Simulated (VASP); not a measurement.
# Ta3Ru (Fm-3m) in VASP: a series of runs, part 2 of 2

VASP 6.6.1.

## (3) Single point, r2SCAN

This run uses another cell than the first one, of 17.60 Å³/atom, 1.056 times its volume.

Contents of POSCAR:

```
Ta3Ru
1.0
    0.0000000000      3.2775671072      3.2775671072
    3.2775671072      0.0000000000      3.2775671072
    3.2775671072      3.2775671072      0.0000000000
Ta Ru
3 1
Direct
    0.2500000000      0.2500000000      0.2500000000
    0.7500000000      0.7500000000      0.7500000000
    0.5000000000      0.5000000000      0.5000000000
    0.0000000000      0.0000000000      0.0000000000
```

Contents of INCAR.step1:

```
SYSTEM = Ta3Ru
PREC     = Accurate       ! precision mode
ENCUT    = 520            ! plane-wave cutoff, eV
ISMEAR   = 0              ! smearing method
SIGMA    = 0.1            ! smearing width, eV
LREAL    = .FALSE.        ! projectors in reciprocal space
LASPH    = .TRUE.         ! aspherical terms in the spheres
NELM     = 100            ! most SCF steps
NBANDS   = 32             ! bands
GGA      = PE             ! functional
ALGO     = Normal         ! electronic algorithm
EDIFF    = 1E-4           ! SCF threshold, eV
LWAVE    = .TRUE.         ! write WAVECAR
LCHARG   = .FALSE.        ! write CHGCAR
```

Contents of INCAR.step2:

```
SYSTEM = Ta3Ru
PREC     = Accurate       ! precision mode
ENCUT    = 520            ! plane-wave cutoff, eV
EDIFF    = 1E-6           ! SCF threshold, eV
ISMEAR   = 0              ! smearing method
SIGMA    = 0.1            ! smearing width, eV
LREAL    = .FALSE.        ! projectors in reciprocal space
LASPH    = .TRUE.         ! aspherical terms in the spheres
NELM     = 100            ! most SCF steps
ALGO     = Normal         ! electronic algorithm
ISIF     = 2              ! what is computed and relaxed
LWAVE    = .FALSE.        ! write WAVECAR
LCHARG   = .TRUE.         ! write CHGCAR
METAGGA  = R2SCAN         ! meta-GGA
LMIXTAU  = .TRUE.       
LELF     = .TRUE.         ! ELF
LVHAR    = .TRUE.       
NBANDS   = 32             ! bands
ISTART   = 1
```

Contents of KPOINTS:

```
Automatic mesh
0
G
  12 12 12
  0 0 0
```

Potentials or basis: VASP PAW PBE potentials, release 64 (Ta_pv, Ru_pv).

Command:

```console
$ cat potpaw_PBE.64/Ta_pv/POTCAR potpaw_PBE.64/Ru_pv/POTCAR > POTCAR
$ cp INCAR.step1 INCAR
$ mpirun -np 1 vasp_std > vasp.out
$ cp INCAR.step2 INCAR
$ mpirun -np 1 vasp_std > vasp.out
```

OUTCAR:

```text
SYSTEM = Ta3Ru
   PREC = Accurate
   ENCUT = 520
   EDIFF = 1E-6
   ISMEAR = 0
   LREAL = .FALSE.
   LASPH = .TRUE.
   NELM = 100
   ISIF = 2
   METAGGA = R2SCAN
   ISTART = 1

 ion  position               nearest neighbor table
   1  0.250  0.250  0.250-   3 2.84   4 2.84   4 2.84   4 2.84   4 2.84   3 2.84   3 2.84   3 2.84
                             2 3.28   2 3.28   2 3.28   2 3.28   2 3.28   2 3.28
   2  0.750  0.750  0.750-   3 2.84   4 2.84   3 2.84   3 2.84   3 2.84   4 2.84   4 2.84   4 2.84
                             1 3.28   1 3.28   1 3.28   1 3.28   1 3.28   1 3.28
   3  0.500  0.500  0.500-   1 2.84   2 2.84   1 2.84   1 2.84   1 2.84   2 2.84   2 2.84   2 2.84
                             4 3.28   4 3.28   4 3.28   4 3.28   4 3.28   4 3.28
   4  0.000  0.000  0.000-   1 2.84   2 2.84   2 2.84   2 2.84   2 2.84   1 2.84   1 2.84   1 2.84
                             3 3.28   3 3.28   3 3.28   3 3.28   3 3.28   3 3.28

  LATTYP: Found a face centered cubic cell.
 ALAT       =     6.5551342144

  Lattice vectors:

 A1 = (   0.0000000000,   3.2775671072,   3.2775671072)
 A2 = (   3.2775671072,   0.0000000000,   3.2775671072)
 A3 = (   3.2775671072,   3.2775671072,   0.0000000000)

Analysis of symmetry for initial positions (statically):
=====================================================================
 Subroutine PRICEL returns:
 Original cell was already a primitive cell.

 Routine SETGRP: Setting up the symmetry group for a
 face centered cubic supercell.

 Subroutine GETGRP returns: Found 48 space group operations
 (whereof 48 operations were pure point group operations)
 out of a pool of 48 trial point group operations.

The static configuration has the point symmetry O_h .

Analysis of symmetry for dynamics (positions and initial velocities):
=====================================================================
 Subroutine PRICEL returns:
 Original cell was already a primitive cell.

 Routine SETGRP: Setting up the symmetry group for a
 face centered cubic supercell.

 Subroutine GETGRP returns: Found 48 space group operations
 (whereof 48 operations were pure point group operations)
 out of a pool of 48 trial point group operations.

The dynamic configuration has the point symmetry O_h .

 Subroutine INISYM returns: Found 48 space group operations
 (whereof 48 operations are pure point group operations),
 and found     1 'primitive' translations

----------------------------------------------------------------------------------------

                                     Primitive cell

  volume of cell :      70.4182

  direct lattice vectors                    reciprocal lattice vectors
     0.000000000  3.277567107  3.277567107    -0.152552178  0.152552178  0.152552178
     3.277567107  0.000000000  3.277567107     0.152552178 -0.152552178  0.152552178
     3.277567107  3.277567107  0.000000000     0.152552178  0.152552178 -0.152552178

  length of vectors
     4.635179855  4.635179855  4.635179855     0.264228123  0.264228123  0.264228123

  position of ions in fractional coordinates (direct lattice)
     0.250000000  0.250000000  0.250000000
     0.750000000  0.750000000  0.750000000
     0.500000000  0.500000000  0.500000000
     0.000000000  0.000000000  0.000000000

  ion indices of the primitive-cell ions
[... 33 lines left out ...]
            Coordinates               Weight
  0.000000  0.000000  0.000000      1.000000
  0.083333  0.000000  0.000000      8.000000
  0.166667  0.000000  0.000000      8.000000
  0.250000  0.000000  0.000000      8.000000
  0.333333  0.000000  0.000000      8.000000
  0.416667  0.000000  0.000000      8.000000
[... 16 lines left out ...]
  0.500000  0.166667  0.000000     24.000000
 -0.416667  0.166667  0.000000     24.000000
 [... further k-points ...]
   k-points           NKPTS =     72   k-points in BZ     NKDIM =     72   number of bands    NBANDS=     32
   number of dos      NEDOS =    301   number of ions     NIONS =      4
   total plane-waves  NPLWV =  46656
   dimension x,y,z NGX =    36 NGY =   36 NGZ =   36
   dimension x,y,z NGXF=    72 NGYF=   72 NGZF=   72
   ions per type =               3   1
   NGX,Y,Z   is equivalent  to a cutoff of  12.91, 12.91, 12.91 a.u.
   NGXF,Y,Z  is equivalent  to a cutoff of  25.82, 25.82, 25.82 a.u.
 SYSTEM =  Ta3Ru
   PREC   = accura    normal or accurate (medium, high low for compatibility)
   ISTART =      1    job   : 0-new  1-cont  2-samecut
   ICHARG =      0    charge: 1-file 2-atom 10-const
   ISPIN  =      1    spin polarized calculation?
   LNONCOLLINEAR =      F non collinear calculations
   LSORBIT =      F    spin-orbit coupling
   LASPH  =      T    aspherical Exc in radial PAW
   ENCUT  =  520.0 eV  38.22 Ry    6.18 a.u.   8.62  8.62  8.62*2*pi/ulx,y,z
   NELM   =    100;   NELMIN=  2; NELMDL=  0     # of ELM steps
   EDIFF  = 0.1E-05   stopping-criterion for ELM
   LREAL  =      F    real-space projection
   EDIFFG = 0.1E-04   stopping-criterion for IOM
   NSW    =      0    number of steps for IOM
   IBRION =     -1    ionic relax: 0-MD 1-quasi-New 2-CG
   NFREE  =      0    steps in history (QN), initial steepest desc. (CG)
   ISIF   =      2    stress and relaxation
   ISYM   =      2    0-nonsym 1-usesym 2-fastsym
   POTIM  = 0.5000    time-step for ionic-motion
   TEBEG  =    0.0;   TEEND  =   0.0 temperature during run
   PSTRESS=    0.0 pullay stress
   NELECT =      47.0000    total number of electrons
   NUPDOWN=      -1.0000    fix difference up-down
   EMIN   =  10.00;   EMAX   =-10.00  energy-range for DOS
   EFERMI =   0.00;   METHOD = LEGACY
   ISMEAR =     0;   SIGMA  =   0.10  broadening in eV -4-tet -1-fermi 0-gaus
   EFERMI_NEDOS =   21; number of points for ismear=-14 and -15
   IALGO  =     38    algorithm
   IMIX   =      4    mixing-type and parameters
     AMIX     =   0.40;   BMIX     =  1.00
     AMIX_MAG =   1.60;   BMIX_MAG =  1.00
  volume/ion in A,a.u.               =      17.60       118.80
  Fermi-wavevector in a.u.,A,eV,Ry     =   1.430691  2.703614 27.849451  2.046877
  Thomas-Fermi vector in A             =   2.550509
   LORBIT       =      0    0 simple, 1 ext, 2 COOP (PROOUT), +10 PAW based schemes
   METAGGA = R2SCAN    functional components
   LHFCALC =     F    Hartree Fock is set to
   AEXX    =    0.0000 exact exchange contribution
   IVDW    =     0    specifies the selected vdW correction
   LEPSILON=     F    determine dielectric tensor
   LRPA    =     F    only Hartree local field effects (RPA)
 non-spin polarized calculation
 Gauss-broadening in eV      SIGMA  =   0.10
  energy-cutoff  :      520.00
  volume of cell :       70.42
 maximum number of plane-waves:      1924
   NGX = 17   NGY = 17   NGZ = 17

 number of electron      47.0000003 magnetization

 Free energy of the ion-electron system (eV)
  ---------------------------------------------------
  ext. energy  EPLUGINS =         0.00000000
  ---------------------------------------------------
  free energy    TOTEN  =      -171.97694195 eV

  energy without entropy =     -171.96577404  energy(sigma->0) =     -171.97135799

 E-fermi :   6.5640     XC(G=0): -13.8694

 val. band max:        6.5515951117   @ k =  -0.3333   0.5000   0.1667
 cond. band min:       6.5655757522   @ k =  -0.2500   0.2500   0.0000
 fundamental gap:      0.0139806405
 Fermi energy:         6.5639909031

 k-point     1 :       0.0000    0.0000    0.0000
  band No.  band energies     occupation
      1     -37.5362      2.00000
      2     -37.5362      2.00000
      3     -37.5362      2.00000
      4     -28.9137      2.00000
      5     -28.9137      2.00000
      6     -28.9137      2.00000
[... 829 lines left out ...]
     31      10.7441      0.00000
     32      11.1651      0.00000

 [... further k-points ...]

------------------------ aborting loop because EDIFF is reached ----------------------------------------

  FORCE on cell =-STRESS in cart. coord.  units (eV):
  Direction    XX          YY          ZZ          XY          YZ          ZX
  --------------------------------------------------------------------------------------
  -------------------------------------------------------------------------------------
  Total       -5.0970726     -5.0970726     -5.0970726      0.0000000      0.0000000      0.0000000
  in kB     -115.9702605   -115.9702605   -115.9702605      0.0000000      0.0000000      0.0000000
  external PRESSURE =    -115.9702605 kB  Pullay stress =       0.0000000 kB

 VOLUME and BASIS-vectors are now :
 -----------------------------------------------------------------------------
  energy-cutoff  :      520.00
  volume of cell :       70.42
      direct lattice vectors                 reciprocal lattice vectors
     0.000000000  3.277567107  3.277567107    -0.152552178  0.152552178  0.152552178
     3.277567107  0.000000000  3.277567107     0.152552178 -0.152552178  0.152552178
     3.277567107  3.277567107  0.000000000     0.152552178  0.152552178 -0.152552178

 POSITION                                       TOTAL-FORCE (eV/Angst)
 -----------------------------------------------------------------------------------
      1.63878      1.63878      1.63878        -0.000000     -0.000000     -0.000000
      4.91635      4.91635      4.91635         0.000000      0.000000      0.000000
      3.27757      3.27757      3.27757         0.000000     -0.000000      0.000000
      0.00000      0.00000      0.00000         0.000000     -0.000000      0.000000
 -----------------------------------------------------------------------------------
    total drift:                                0.000000      0.000000      0.000000

  FREE ENERGIE OF THE ION-ELECTRON SYSTEM (eV)
  ---------------------------------------------------
  free  energy   TOTEN  =      -171.9769419515 eV

  energy  without entropy=     -171.9657740350  energy(sigma->0) =     -171.97135799
```

Wall time 4.1 min (1 thread of Intel Xeon 6975P-C (Granite Rapids), shared host); peak memory 0.31 GiB.

What came out:

```
Free energy            : -171.9769 eV
Pressure               : -11.6 GPa
Band gap on the k mesh : none (metal or under the smearing width)
```

Levels at points of the mesh, in eV from the Fermi level:
| k point | band 21 | band 22 | band 23 | band 24 | band 25 | band 26 | band 27 | band 28 |
| --- | --- | --- | --- | --- | --- | --- | --- | --- |
| (0.00, 0.00, 0.00) | -1.81 | -0.09 | -0.09 | -0.09 | 1.10 | 1.10 | 4.79 | 4.79 |
| (0.50, 0.00, 0.00) | -2.12 | -1.75 | -1.31 | -1.31 | 1.74 | 1.74 | 2.66 | 2.66 |
| (0.50, 0.50, 0.00) | -0.17 | -0.17 | 0.41 | 0.85 | 0.85 | 0.87 | 1.27 | 1.27 |

Caveat: the PAW data sets were made with another functional, which shifts forces and pressure a little. Spin-orbit coupling is left out, which matters for the levels of Ta.
